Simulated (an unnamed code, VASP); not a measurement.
## Cross-check of ZnIn2S4 between VASP and the unnamed code

One calculation is typed for both programs; each brings its own data sets. How far apart do they land? The cell is taken from a series of runs on this material, whose earlier steps may have relaxed, scaled, displaced or heated it; both programs get it as it stands.

Program: the unnamed code. Level of theory: plane waves, with VASP 6.6.1 beside it; HSE06. Results are calculated unless marked as measured.

## 1. The structure

Symmetry: Fd-3m, No. 227, cubic system. The conventional cell has a = 10.590 Å, b = 10.590 Å, c = 10.590 Å, α = 90.00°, β = 90.00°, γ = 90.00°. Nearest to Zn lie 4 S at 2.37 Å. Nearest to In lie 6 S at 2.61 Å. Nearest to S lie 1 Zn at 2.37 Å and 3 In at 2.61 Å. Farther neighbours and most contacts between anions are not listed.

Structure file:

```
Zn In S
1.0
     0.00000    5.29500    5.29500
     5.29500    0.00000    5.29500
     5.29500    5.29500    0.00000
Zn In S
2 4 8
Cartesian
  5.2950 5.2950 5.2950
  7.9425 7.9425 7.9425
  1.3237 1.3237 1.3237
  1.3237 3.9713 3.9713
  3.9712 3.9712 1.3237
  3.9713 1.3237 3.9712
  3.9293 3.9293 3.9293
  9.3082 6.5768 6.5768
  6.6607 6.6607 3.9293
  6.5768 9.3082 6.5768
  3.9293 6.6607 6.6607
  9.3082 9.3082 9.3082
  6.6607 3.9293 6.6607
  6.5768 6.5768 9.3082
```

## 2. VASP: single point, HSE06

A single point takes one fixed geometry, so differences don't come from the geometry; what else differs is listed under the comparison.

Lines of VASP's logs that name or quote its potential files are left out.

The run reads the wave functions of an earlier VASP run, which isn't shown here.

Input file INCAR:

```
SYSTEM = ZnIn2S4
PREC = Accurate
ENCUT = 400
EDIFF = 1E-06
NELM = 100
ISMEAR = 0
SIGMA = 0.01
LREAL = .FALSE.
ALGO = Normal
LHFCALC = .TRUE.
AEXX = 0.25
GGA = PE
HFSCREEN = 0.208
LASPH = .TRUE.
NBANDS = 76
PRECFOCK = Fast
LORBIT = 11
LWAVE = .FALSE.
LCHARG = .FALSE.
ISIF = 2
```

Input file POSCAR:

```
ZnIn2S4
1.0
    0.0000000000      5.2950000000      5.2950000000
    5.2950000000      0.0000000000      5.2950000000
    5.2950000000      5.2950000000      0.0000000000
Zn In S
2 4 8
Direct
    0.5000000000      0.5000000000      0.5000000000
    0.7500000000      0.7500000000      0.7500000000
    0.1250000000      0.1250000000      0.1250000000
    0.6250000000      0.1250000000      0.1250000000
    0.1250000000      0.1250000000      0.6250000000
    0.1250000000      0.6250000000      0.1250000000
    0.3710358026      0.3710358026      0.3710358026
    0.3631074077      0.8789641974      0.8789641974
    0.3710358026      0.3710358026      0.8868925923
    0.8789641974      0.3631074077      0.8789641974
    0.8868925923      0.3710358026      0.3710358026
    0.8789641974      0.8789641974      0.8789641974
    0.3710358026      0.8868925923      0.3710358026
    0.8789641974      0.8789641974      0.3631074077
```

Input file KPOINTS:

```
Automatic mesh
0
Gamma
2 2 2
0 0 0
```

PAW data sets: Zn, In_d and S (PBE family, release 64).

The run is started by

```bash
> export OMP_NUM_THREADS=3
> mpirun -np 1 vasp_std
```

Numbers of over 12 decimals in the logs are rounded to 6 here.

The log of the run:

```text
[banner, memory and clock lines left out]
running    1 mpi-ranks, on    1 nodes
 distrk:  each k-point on    1 cores,    1 groups
 distr:  one band on    1 cores,    1 groups
 Offloading initialized ...    1 GPUs detected
 POSCAR found type information on POSCAR ZnInS
 POSCAR found :  3 types and      14 ions
 LDA part: xc-table for (Slater+PW92), standard interpolation
 found WAVECAR, reading the header
 POSCAR, INCAR and KPOINTS ok, starting setup
 FFT: planning ... GRIDC
 FFT: planning ... GRID_SOFT
 FFT: planning ... GRID
 reading WAVECAR
 the WAVECAR file was read successfully
 initial charge from wavefunction
 entering main loop
       N       E                     dE             d eps       ncg     rms          rms(c)
DAV:   1    -0.657386294397E+02   -0.65739E+02   -0.28885E+00   604   0.226E+01    0.389E+00
DAV:   2    -0.657803012906E+02   -0.41672E-01   -0.98572E-01   544   0.701E+00    0.587E+00
DAV:   3    -0.657866433671E+02   -0.63421E-02   -0.12342E-01   688   0.198E+00    0.665E+00
DAV:   4    -0.657861287083E+02    0.51466E-03   -0.10366E-02   520   0.509E-01    0.397E+00
DAV:   5    -0.657855689586E+02    0.55975E-03   -0.10930E-03   664   0.170E-01    0.254E+00
DAV:   6    -0.657854091718E+02    0.15979E-03   -0.27003E-04   556   0.745E-02    0.155E+00
DAV:   7    -0.657853510025E+02    0.58169E-04   -0.35784E-05   608   0.318E-02    0.948E-01
DAV:   8    -0.657853300511E+02    0.20951E-04   -0.90346E-06   472   0.161E-02    0.571E-01
DAV:   9    -0.657853226307E+02    0.74204E-05   -0.40353E-06   464   0.106E-02    0.344E-01
DAV:  10    -0.657853199881E+02    0.26426E-05   -0.12877E-06   316   0.621E-03    0.207E-01
DAV:  11    -0.657853191850E+02    0.80308E-06   -0.60822E-07   276   0.500E-03
   1 F= -.65785319E+02 E0= -.65785319E+02  d E =-.188673E-11
```

Hardware: 1 × NVIDIA H100 80GB HBM3 (shared with other runs) with 1 MPI rank × 3 threads of AMD EPYC 7R13 (Zen 3), shared host.

Parts of OUTCAR (step 2):

```text
ion  position               nearest neighbor table
   1  0.500  0.500  0.500-   7 2.37   9 2.37  11 2.37  13 2.37
   2  0.750  0.750  0.750-  12 2.37  10 2.37   8 2.37  14 2.37
   3  0.125  0.125  0.125-   8 2.61   9 2.61  10 2.61  11 2.61  13 2.61  14 2.61   4 3.74   5 3.74
                             6 3.74   5 3.74   6 3.74   4 3.74
   4  0.625  0.125  0.125-   9 2.61  10 2.61  13 2.61  14 2.61   7 2.61  12 2.61   3 3.74   5 3.74
                             6 3.74   3 3.74   5 3.74   6 3.74
   5  0.125  0.125  0.625-   8 2.61  10 2.61  11 2.61  13 2.61  12 2.61   7 2.61   3 3.74   3 3.74
                             4 3.74   6 3.74   6 3.74   4 3.74
   6  0.125  0.625  0.125-   8 2.61   9 2.61  11 2.61  14 2.61  12 2.61   7 2.61   3 3.74   5 3.74
                             3 3.74   4 3.74   5 3.74   4 3.74
   7  0.371  0.371  0.371-   1 2.37   4 2.61   5 2.61   6 2.61
   8  0.363  0.879  0.879-   2 2.37   5 2.61   6 2.61   3 2.61
   9  0.371  0.371  0.887-   1 2.37   4 2.61   6 2.61   3 2.61
  10  0.879  0.363  0.879-   2 2.37   4 2.61   5 2.61   3 2.61
  11  0.887  0.371  0.371-   1 2.37   5 2.61   6 2.61   3 2.61
  12  0.879  0.879  0.879-   2 2.37   4 2.61   5 2.61   6 2.61
  13  0.371  0.887  0.371-   1 2.37   4 2.61   5 2.61   3 2.61
  14  0.879  0.879  0.363-   2 2.37   4 2.61   6 2.61   3 2.61

  LATTYP: Found a face centered cubic cell.
 ALAT       =    10.5900000000

 Subroutine GETGRP returns: Found 48 space group operations
 (whereof 24 operations were pure point group operations)

The static configuration has the point symmetry T_d .
 The point group associated with its full space group is O_h .

 Found      3 irreducible k-points:

   k-points           NKPTS =      3   k-points in BZ     NKDIM =      8   number of bands    NBANDS=     76

   dimension x,y,z NGX =    50 NGY =   50 NGZ =   50
   dimension x,y,z NGXF=   100 NGYF=  100 NGZF=  100

   ENCUT  =  400.0 eV  29.40 Ry    5.42 a.u.  12.21 12.21 12.21*2*pi/ulx,y,z

   NELECT =     124.0000    total number of electrons

 k-points in reciprocal lattice and weights: Automatic mesh
   0.00000000  0.00000000  0.00000000       0.125
   0.50000000  0.00000000  0.00000000       0.500
   0.50000000  0.50000000  0.00000000       0.375

  exchange ACFDT corr.  =         0.00000000  see jH, gK, PRB 81, 115126

 average (electrostatic) potential at core
       1 -26.6838       2 -26.6838       3 -89.9297       4 -89.9297       5 -89.9297
       6 -89.9297       7 -82.4909       8 -82.4909       9 -82.4909      10 -82.4909
      11 -82.4909      12 -82.4909      13 -82.4909      14 -82.4909

 E-fermi :   3.6476

 k-point     1 :       0.0000    0.0000    0.0000
  band No.  band energies     occupation
    ...
     58       3.4955      2.00000
     59       3.4955      2.00000
     60       3.5265      2.00000
     61       3.5265      2.00000
     62       3.5265      2.00000
     63       6.1192      0.00000
     64       6.2993      0.00000
     65       6.2993      0.00000
     66       6.2993      0.00000
     67       6.9506      0.00000
    ...

 k-point     2 :       0.5000    0.0000    0.0000
  band No.  band energies     occupation
    ...
     58       3.1029      2.00000
     59       3.1480      2.00000
     60       3.1480      2.00000
     61       3.6009      2.00000
     62       3.6009      2.00000
     63       7.2761      0.00000
     64       7.6475      0.00000
     65       7.6475      0.00000
     66       8.0306      0.00000
     67       8.2711      0.00000
    ...

 k-point     3 :       0.5000    0.5000    0.0000
  band No.  band energies     occupation
    ...
     58       2.3702      2.00000
     59       3.0659      2.00000
     60       3.0659      2.00000
     61       3.4775      2.00000
     62       3.4775      2.00000
     63       8.0382      0.00000
     64       8.0382      0.00000
     65       8.3568      0.00000
     66       8.3568      0.00000
     67       9.4840      0.00000
    ...

  Total        2.4574869      2.4574869      2.4574869     -0.0000000      0.0000000     -0.0000000
  in kB       13.2609277     13.2609277     13.2609277     -0.0000000      0.0000000     -0.0000000
  external PRESSURE =      13.2609277 kB  Pullay stress =       0.0000000 kB

  energy-cutoff  :      400.00
  volume of cell :      296.91
      direct lattice vectors                 reciprocal lattice vectors
     0.000000000  5.295000000  5.295000000    -0.094428706  0.094428706  0.094428706
     5.295000000  0.000000000  5.295000000     0.094428706 -0.094428706  0.094428706
     5.295000000  5.295000000  0.000000000     0.094428706  0.094428706 -0.094428706

 POSITION                                       TOTAL-FORCE (eV/Angst)
 -----------------------------------------------------------------------------------
      5.29500      5.29500      5.29500        -0.000000      0.000000      0.000000
      7.94250      7.94250      7.94250         0.000000      0.000000      0.000000
      1.32375      1.32375      1.32375        -0.000000      0.000000      0.000000
      1.32375      3.97125      3.97125        -0.000000      0.000000      0.000000
      3.97125      3.97125      1.32375        -0.000000      0.000000      0.000000
      3.97125      1.32375      3.97125         0.000000      0.000000      0.000000
      3.92927      3.92927      3.92927        -0.123124     -0.123124     -0.123124
      9.30823      6.57677      6.57677         0.123124     -0.123124     -0.123124
      6.66073      6.66073      3.92927         0.123124      0.123124     -0.123124
      6.57677      9.30823      6.57677        -0.123124      0.123124     -0.123124
      3.92927      6.66073      6.66073        -0.123124      0.123124      0.123124
      9.30823      9.30823      9.30823         0.123124      0.123124      0.123124
      6.66073      3.92927      6.66073         0.123124     -0.123124      0.123124
      6.57677      6.57677      9.30823        -0.123124     -0.123124      0.123124
 -----------------------------------------------------------------------------------
    total drift:                                0.000060     -0.000003      0.000024

  FREE ENERGIE OF THE ION-ELECTRON SYSTEM (eV)
  ---------------------------------------------------
  free  energy   TOTEN  =       -65.7853191850 eV

  energy  without entropy=      -65.7853191850  energy(sigma->0) =      -65.78531918

 total charge
# of ion       s       p       d       tot
------------------------------------------
    1        0.457   0.422   9.833  10.712
    2        0.457   0.422   9.833  10.712
    3        0.709   0.645   9.983  11.337
    4        0.709   0.645   9.983  11.337
    5        0.709   0.645   9.983  11.337
    6        0.709   0.645   9.983  11.337
    7        1.320   2.447   0.000   3.767
    8        1.320   2.447   0.000   3.767
    9        1.320   2.447   0.000   3.767
   10        1.320   2.447   0.000   3.767
   11        1.320   2.447   0.000   3.767
   12        1.320   2.447   0.000   3.767
   13        1.320   2.447   0.000   3.767
   14        1.320   2.447   0.000   3.767
--------------------------------------------------
tot         14.309  22.999  59.599  96.908
```

The run ends at a pressure of 1.33 GPa, with forces up to 0.21 eV/Å.

(Part 1 of 2 ends here.)

[Lines on the potential files, build, host, timing and source positions are cut from VASP's logs without a mark.]

[Logs are printed without paths, hosts, clocks, repeated set-up lines and the standing remarks that a program may print on its own settings, such as how far it seeks lower states.]

[Hosts, paths, dates, database ids (printed as entryN), source tags and the programs' standing remarks are cut or masked in the printed files.]

[VASP runs that did not converge can be left out without a line of their own.]
